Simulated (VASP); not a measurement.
# RbCaH3 (Pm-3m) in VASP: a series of runs

Runs on RbCaH3. Level: LDA. Tasks: single point, relaxation of cell and atoms.

Everything below comes from runs of VASP 6.6.1. Logs are shortened: lines on timing, memory, paths and dates and some standing lists are left out, and cuts for length are marked.

### 1 The cell of the first run

The structure is cubic, space group Pm-3m (No. 221). Conventional cell: a = 4.396 Å, b = 4.396 Å, c = 4.396 Å, α = 90.00°, β = 90.00°, γ = 90.00°. Within 4.1 Å of Rb (site symmetry m-3m) lie 12 H at 3.11 Å and 8 Ca at 3.81 Å. Ca (site symmetry m-3m) has 6 H at 2.20 Å within 2.9 Å. Within 2.9 Å of H (site symmetry 4/mmm) lie 2 Ca at 2.20 Å.

### 2 Single point, LDA

The input, INCAR:

```
PREC = Accurate ; ENCUT = 500
EDIFF = 1E-6 ; ISMEAR = 0
SIGMA = 0.01 ; LREAL = False
LASPH = True ; NELM = 120
ALGO = Normal ; ISIF = 2
LWAVE = False ; LCHARG = True
LELF = True ; LVHAR = True
NBANDS = 19 ; GGA_COMPAT = False
```

The input, KPOINTS:

```
regular mesh
0
Gamma
  4 4 4
```

The input, POSCAR:

```
RbCaH3
1.0
    4.3964239859      0.0000000000      0.0000000000
    0.0000000000      4.3964239859      0.0000000000
    0.0000000000      0.0000000000      4.3964239859
Rb Ca H
1 1 3
Direct
    0.0000000000      0.0000000000      0.0000000000
    0.5000000000      0.5000000000      0.5000000000
    0.0000000000      0.5000000000      0.5000000000
    0.5000000000      0.0000000000      0.5000000000
    0.5000000000      0.5000000000      0.0000000000
```

Potentials or basis: VASP PAW LDA potentials, release 64 (Rb_sv, Ca_sv, H).

On the command line:

```bash
$ cat potpaw_LDA.64/Rb_sv/POTCAR potpaw_LDA.64/Ca_sv/POTCAR potpaw_LDA.64/H/POTCAR > POTCAR
$ mpirun -np 1 vasp_std > vasp.out
```

OUTCAR:

```text
PREC = Accurate
   ENCUT = 500
   EDIFF = 1E-6
   ISMEAR = 0
   LREAL = False
   LASPH = True
   NELM = 120
   ISIF = 2

 ion  position               nearest neighbor table
   1  0.000  0.000  0.000-   3 3.11   4 3.11   5 3.11   3 3.11   4 3.11   3 3.11   5 3.11   3 3.11
                             4 3.11   5 3.11   4 3.11   5 3.11   2 3.81   2 3.81   2 3.81   2 3.81
   2  0.500  0.500  0.500-   1 3.81   1 3.81   1 3.81   1 3.81   1 3.81   1 3.81   1 3.81   1 3.81

   3  0.000  0.500  0.500-   1 3.11   1 3.11   1 3.11   1 3.11
   4  0.500  0.000  0.500-   1 3.11   1 3.11   1 3.11   1 3.11
   5  0.500  0.500  0.000-   1 3.11   1 3.11   1 3.11   1 3.11

  LATTYP: Found a simple cubic cell.
 ALAT       =     4.3964239859

  Lattice vectors:

 A1 = (   4.3964239859,   0.0000000000,   0.0000000000)
 A2 = (   0.0000000000,   4.3964239859,   0.0000000000)
 A3 = (   0.0000000000,   0.0000000000,   4.3964239859)

Analysis of symmetry for initial positions (statically):
=====================================================================
 Subroutine PRICEL returns:
 Original cell was already a primitive cell.

 Routine SETGRP: Setting up the symmetry group for a
 simple cubic supercell.

 Subroutine GETGRP returns: Found 48 space group operations
 (whereof 48 operations were pure point group operations)
 out of a pool of 48 trial point group operations.

The static configuration has the point symmetry O_h .

Analysis of symmetry for dynamics (positions and initial velocities):
=====================================================================
 Subroutine PRICEL returns:
 Original cell was already a primitive cell.

 Routine SETGRP: Setting up the symmetry group for a
 simple cubic supercell.

 Subroutine GETGRP returns: Found 48 space group operations
 (whereof 48 operations were pure point group operations)
 out of a pool of 48 trial point group operations.

The dynamic configuration has the point symmetry O_h .

 Subroutine INISYM returns: Found 48 space group operations
 (whereof 48 operations are pure point group operations),
 and found     1 'primitive' translations

----------------------------------------------------------------------------------------

                                     Primitive cell

  volume of cell :      84.9765

  direct lattice vectors                    reciprocal lattice vectors
     4.396423986  0.000000000  0.000000000     0.227457589  0.000000000  0.000000000
     0.000000000  4.396423986  0.000000000     0.000000000  0.227457589  0.000000000
     0.000000000  0.000000000  4.396423986     0.000000000  0.000000000  0.227457589

  length of vectors
     4.396423986  4.396423986  4.396423986     0.227457589  0.227457589  0.227457589

  position of ions in fractional coordinates (direct lattice)
     0.000000000  0.000000000  0.000000000
     0.500000000  0.500000000  0.500000000
     0.000000000  0.500000000  0.500000000
     0.500000000  0.000000000  0.500000000
     0.500000000  0.500000000  0.000000000

  ion indices of the primitive-cell ions
   primitive index   ion index
                 1           1
                 2           2
                 3           3
                 4           4
                 5           5

----------------------------------------------------------------------------------------

 KPOINTS: regular mesh

Automatic generation of k-mesh.
 Grid dimensions read from file:
 generate k-points for:    4    4    4

 Generating k-lattice:

  Cartesian coordinates                     Fractional coordinates (reciprocal lattice)
     0.056864397  0.000000000  0.000000000     0.250000000  0.000000000  0.000000000
     0.000000000  0.056864397  0.000000000     0.000000000  0.250000000  0.000000000
     0.000000000  0.000000000  0.056864397     0.000000000  0.000000000  0.250000000

  Length of vectors
     0.056864397  0.056864397  0.056864397

  Shift w.r.t. Gamma in fractional coordinates (k-lattice)
     0.000000000  0.000000000  0.000000000

 Subroutine IBZKPT returns following result:
 ===========================================

 Found     10 irreducible k-points:

 Following reciprocal coordinates:
            Coordinates               Weight
  0.000000  0.000000  0.000000      1.000000
  0.250000  0.000000  0.000000      6.000000
  0.500000  0.000000  0.000000      3.000000
  0.250000  0.250000  0.000000     12.000000
  0.500000  0.250000  0.000000     12.000000
  0.500000  0.500000  0.000000      3.000000
  0.250000  0.250000  0.250000      8.000000
  0.500000  0.250000  0.250000     12.000000
  0.500000  0.500000  0.250000      6.000000
  0.500000  0.500000  0.500000      1.000000
   k-points           NKPTS =     10   k-points in BZ     NKDIM =     10   number of bands    NBANDS=     19
   number of dos      NEDOS =    301   number of ions     NIONS =      5
   total plane-waves  NPLWV =  32768
   dimension x,y,z NGX =    32 NGY =   32 NGZ =   32
   dimension x,y,z NGXF=    64 NGYF=   64 NGZF=   64
   ions per type =               1   1   3
   NGX,Y,Z   is equivalent  to a cutoff of  12.10, 12.10, 12.10 a.u.
   NGXF,Y,Z  is equivalent  to a cutoff of  24.20, 24.20, 24.20 a.u.
 SYSTEM =  unknown system
   PREC   = accura    normal or accurate (medium, high low for compatibility)
   ISTART =      0    job   : 0-new  1-cont  2-samecut
   ICHARG =      2    charge: 1-file 2-atom 10-const
   ISPIN  =      1    spin polarized calculation?
   LNONCOLLINEAR =      F non collinear calculations
   LSORBIT =      F    spin-orbit coupling
   LASPH  =      T    aspherical Exc in radial PAW
   ENCUT  =  500.0 eV  36.75 Ry    6.06 a.u.   8.02  8.02  8.02*2*pi/ulx,y,z
   NELM   =    120;   NELMIN=  2; NELMDL= -5     # of ELM steps
   EDIFF  = 0.1E-05   stopping-criterion for ELM
   LREAL  =      F    real-space projection
   EDIFFG = 0.1E-04   stopping-criterion for IOM
   NSW    =      0    number of steps for IOM
   IBRION =     -1    ionic relax: 0-MD 1-quasi-New 2-CG
   NFREE  =      0    steps in history (QN), initial steepest desc. (CG)
   ISIF   =      2    stress and relaxation
   ISYM   =      2    0-nonsym 1-usesym 2-fastsym
   POTIM  = 0.5000    time-step for ionic-motion
   TEBEG  =    0.0;   TEEND  =   0.0 temperature during run
   PSTRESS=    0.0 pullay stress
   NELECT =      22.0000    total number of electrons
   NUPDOWN=      -1.0000    fix difference up-down
   EMIN   =  10.00;   EMAX   =-10.00  energy-range for DOS
   EFERMI =   0.00;   METHOD = LEGACY
   ISMEAR =     0;   SIGMA  =   0.01  broadening in eV -4-tet -1-fermi 0-gaus
   EFERMI_NEDOS =   21; number of points for ismear=-14 and -15
   IALGO  =     38    algorithm
   IMIX   =      4    mixing-type and parameters
     AMIX     =   0.40;   BMIX     =  1.00
     AMIX_MAG =   1.60;   BMIX_MAG =  1.00
  volume/ion in A,a.u.               =      17.00       114.69
  Fermi-wavevector in a.u.,A,eV,Ry     =   1.043397  1.971734 14.812347  1.088677
  Thomas-Fermi vector in A             =   2.178104
   LORBIT       =      0    0 simple, 1 ext, 2 COOP (PROOUT), +10 PAW based schemes
   GGA     = CA    functional components
   LHFCALC =     F    Hartree Fock is set to
   AEXX    =    0.0000 exact exchange contribution
   IVDW    =     0    specifies the selected vdW correction
   LEPSILON=     F    determine dielectric tensor
   LRPA    =     F    only Hartree local field effects (RPA)
 non-spin polarized calculation
 Gauss-broadening in eV      SIGMA  =   0.01
  energy-cutoff  :      500.00
  volume of cell :       84.98
 maximum number of plane-waves:      2176
   NGX = 17   NGY = 17   NGZ = 17

 number of electron      22.0000001 magnetization

 Free energy of the ion-electron system (eV)
  ---------------------------------------------------
  ext. energy  EPLUGINS =         0.00000000
  ---------------------------------------------------
  free energy    TOTEN  =       -15.87636851 eV

  energy without entropy =      -15.87636851  energy(sigma->0) =      -15.87636851

 E-fermi :  -0.9312     XC(G=0):  -8.5708

 val. band max:       -1.0048004577   @ k =   0.5000   0.5000   0.0000
 cond. band min:       1.8125421415   @ k =   0.5000   0.5000   0.0000
 fundamental gap:      2.8173425992
 Fermi energy:        -0.9311581529

 k-point     1 :       0.0000    0.0000    0.0000
  band No.  band energies     occupation
      1     -38.8850      2.00000
      2     -26.1566      2.00000
      3     -20.2236      2.00000
      4     -20.2236      2.00000
      5     -20.2236      2.00000
      6     -10.2785      2.00000
[... 11 lines left out ...]
     18       6.6212      0.00000
     19       6.6212      0.00000

 k-point     2 :       0.2500    0.0000    0.0000
  band No.  band energies     occupation
      1     -38.8841      2.00000
      2     -26.1520      2.00000
      3     -20.2472      2.00000
      4     -20.2223      2.00000
      5     -20.2223      2.00000
      6     -10.4296      2.00000
[... 11 lines left out ...]
     18       5.8940      0.00000
     19       7.3993      0.00000

 k-point     3 :       0.5000    0.0000    0.0000
  band No.  band energies     occupation
      1     -38.8832      2.00000
      2     -26.1474      2.00000
      3     -20.2706      2.00000
      4     -20.2209      2.00000
      5     -20.2209      2.00000
      6     -10.5706      2.00000
[... 11 lines left out ...]
     18       5.3902      0.00000
     19       5.7617      0.00000

 k-point     4 :       0.2500    0.2500    0.0000
  band No.  band energies     occupation
      1     -38.8832      2.00000
      2     -26.1471      2.00000
      3     -20.2474      2.00000
      4     -20.2459      2.00000
      5     -20.2209      2.00000
      6     -10.4209      2.00000
[... 11 lines left out ...]
     18       6.5484      0.00000
     19       7.2207      0.00000

 k-point     5 :       0.5000    0.2500    0.0000
  band No.  band energies     occupation
      1     -38.8824      2.00000
      2     -26.1422      2.00000
      3     -20.2708      2.00000
      4     -20.2461      2.00000
      5     -20.2196      2.00000
      6     -10.5300      2.00000
[... 11 lines left out ...]
     18       7.0706      0.00000
     19       7.1002      0.00000

 k-point     6 :       0.5000    0.5000    0.0000
  band No.  band energies     occupation
      1     -38.8815      2.00000
      2     -26.1369      2.00000
      3     -20.2711      2.00000
      4     -20.2711      2.00000
      5     -20.2184      2.00000
      6     -10.4890      2.00000
[... 11 lines left out ...]
     18       7.6272      0.00000
     19       7.6272      0.00000

 k-point     7 :       0.2500    0.2500    0.2500
  band No.  band energies     occupation
      1     -38.8824      2.00000
      2     -26.1422      2.00000
      3     -20.2457      2.00000
      4     -20.2457      2.00000
      5     -20.2452      2.00000
      6     -10.4039      2.00000
[... 11 lines left out ...]
     18       7.0780      0.00000
     19       7.0780      0.00000

 k-point     8 :       0.5000    0.2500    0.2500
  band No.  band energies     occupation
      1     -38.8815      2.00000
      2     -26.1372      2.00000
      3     -20.2700      2.00000
      4     -20.2449      2.00000
      5     -20.2441      2.00000
      6     -10.5011      2.00000
[... 11 lines left out ...]
     18       6.9266      0.00000
     19       7.4072      0.00000

 k-point     9 :       0.5000    0.5000    0.2500
  band No.  band energies     occupation
      1     -38.8807      2.00000
      2     -26.1322      2.00000
      3     -20.2692      2.00000
      4     -20.2692      2.00000
      5     -20.2429      2.00000
      6     -10.4720      2.00000
[... 11 lines left out ...]
     18       7.8124      0.00000
     19       8.3928      0.00000

 k-point    10 :       0.5000    0.5000    0.5000
  band No.  band energies     occupation
      1     -38.8798      2.00000
      2     -26.1275      2.00000
      3     -20.2671      2.00000
      4     -20.2671      2.00000
      5     -20.2671      2.00000
      6     -10.4547      2.00000
[... 11 lines left out ...]
     18       8.5970      0.00000
     19       8.8457      0.00000

------------------------ aborting loop because EDIFF is reached ----------------------------------------

  FORCE on cell =-STRESS in cart. coord.  units (eV):
  Direction    XX          YY          ZZ          XY          YZ          ZX
  --------------------------------------------------------------------------------------
  -------------------------------------------------------------------------------------
  Total        0.0325072      0.0325072      0.0325072     -0.0000000     -0.0000000      0.0000000
  in kB        0.6129029      0.6129029      0.6129029     -0.0000000     -0.0000000      0.0000000
  external PRESSURE =       0.6129029 kB  Pullay stress =       0.0000000 kB

 VOLUME and BASIS-vectors are now :
 -----------------------------------------------------------------------------
  energy-cutoff  :      500.00
  volume of cell :       84.98
      direct lattice vectors                 reciprocal lattice vectors
     4.396423986  0.000000000  0.000000000     0.227457589  0.000000000  0.000000000
     0.000000000  4.396423986  0.000000000     0.000000000  0.227457589  0.000000000
     0.000000000  0.000000000  4.396423986     0.000000000  0.000000000  0.227457589

 POSITION                                       TOTAL-FORCE (eV/Angst)
 -----------------------------------------------------------------------------------
      0.00000      0.00000      0.00000         0.000000      0.000000      0.000000
      2.19821      2.19821      2.19821         0.000000      0.000000      0.000000
      0.00000      2.19821      2.19821         0.000000      0.000000      0.000000
      2.19821      0.00000      2.19821         0.000000      0.000000      0.000000
      2.19821      2.19821      0.00000         0.000000      0.000000      0.000000
 -----------------------------------------------------------------------------------
    total drift:                                0.000000      0.000000     -0.000000

  FREE ENERGIE OF THE ION-ELECTRON SYSTEM (eV)
  ---------------------------------------------------
  free  energy   TOTEN  =       -15.8763685108 eV

  energy  without entropy=      -15.8763685108  energy(sigma->0) =      -15.87636851
```

Run time: 12 s. Hardware: 1 thread of Intel Xeon Platinum 8488C (Sapphire Rapids), shared host; peak memory 0.16 GiB.

What came out:

- Free energy: -15.8764 eV
- Pressure: 0.1 GPa
- Band gap on the k mesh: 2.82 eV

A k mesh can miss the band edges.

### 3 Relaxation of cell and atoms, LDA

This run uses another cell than the first one, of 18.80 Å³/atom.

The input, INCAR:

```
  ALGO = Normal
  EDIFF = 1E-7
  EDIFFG = -0.01
  ENCUT = 500
  GGA = CA
  GGA_COMPAT = F
  IBRION = 2
  ISIF = 3
  ISMEAR = 0
  LASPH = T
  LCHARG = F
  LREAL = F
  LWAVE = F
  NELM = 120
  NELMIN = 4
  NSW = 50
  PREC = Accurate
  SIGMA = 0.01
```

The input, KPOINTS:

```
k-points
0
Gamma
  4 4 4
```

Edit POSCAR of step 2 so:

```diff
@@ -2,5 +2,5 @@
 1.0
-    4.3964239859      0.0000000000      0.0000000000
-    0.0000000000      4.3964239859      0.0000000000
-    0.0000000000      0.0000000000      4.3964239859
+    4.5470000000      0.0000000000      0.0000000000
+    0.0000000000      4.5470000000      0.0000000000
+    0.0000000000      0.0000000000      4.5470000000
 Rb Ca H
```

Potentials or basis: VASP PAW LDA potentials, release 64 (Rb_sv, Ca_sv, H).

On the command line:

```bash
$ cat potpaw_LDA.64/Rb_sv/POTCAR potpaw_LDA.64/Ca_sv/POTCAR potpaw_LDA.64/H/POTCAR > POTCAR
$ mpirun -np 1 vasp_std > vasp.out
```

Wall time 45 s (1 thread of Intel Xeon Platinum 8488C (Sapphire Rapids), shared host); peak memory 0.19 GiB.

The run converged. Its results:

```
Free energy                           : -15.8808 eV
Relaxed volume                        : 17.05 Å³/atom
Relaxed cell                          : a = 4.401 Å, b = 4.401 Å, c = 4.401 Å, α = 90.00°, β = 90.00°, γ = 90.00°
Space group after relaxing (to 0.1 Å) : Pm-3m (No. 221)
Energy gained by relaxing             : 14.1 meV/atom
Ionic steps                           : 4
Pressure after relaxing               : 0.0 GPa
Band gap on the k mesh                : 2.82 eV
```

The path:
| step | energy change (eV) | largest force (eV/Å) | pressure (GPa) | volume (Å³) |
| --- | --- | --- | --- | --- |
| 1 | 0.0000 | 0.0000 | -2.40 | 94.01 |
| 2 | -0.0463 | 0.0000 | -1.50 | 90.24 |
| 3 | -0.0702 | 0.0000 | -0.21 | 85.90 |
| 4 | -0.0706 | 0.0000 | 0.01 | 85.24 |

Final structure:
```yaml
crystal:
  lattice:
    - [4.40092, 0.00000, 0.00000]
    - [0.00000, 4.40092, 0.00000]
    - [0.00000, 0.00000, 4.40092]
  atoms:
    - { symbol: Rb, position: [0.00000, 0.00000, 0.00000] }
    - { symbol: Ca, position: [0.50000, 0.50000, 0.50000] }
    - { symbol: H, position: [0.00000, 0.50000, 0.50000] }
    - { symbol: H, position: [0.50000, 0.00000, 0.50000] }
    - { symbol: H, position: [0.50000, 0.50000, 0.00000] }
```

Levels at points of the mesh, in eV from the valence-band top:
```tsv
k point	band 9	band 10	band 11	band 12	band 13	band 14
(0.00, 0.00, 0.00)	-3.09	-0.61	-0.61	6.02	6.02	6.02
(0.50, 0.00, 0.00)	-1.63	-0.86	-0.32	5.53	5.53	5.59
(0.50, 0.50, 0.00)	-1.40	0.00	0.00	2.82	4.80	4.80
(0.50, 0.50, 0.50)	-0.30	-0.30	-0.30	4.28	4.28	4.28
```

A k mesh can miss the band edges. LDA usually gives volumes a few per cent too small.
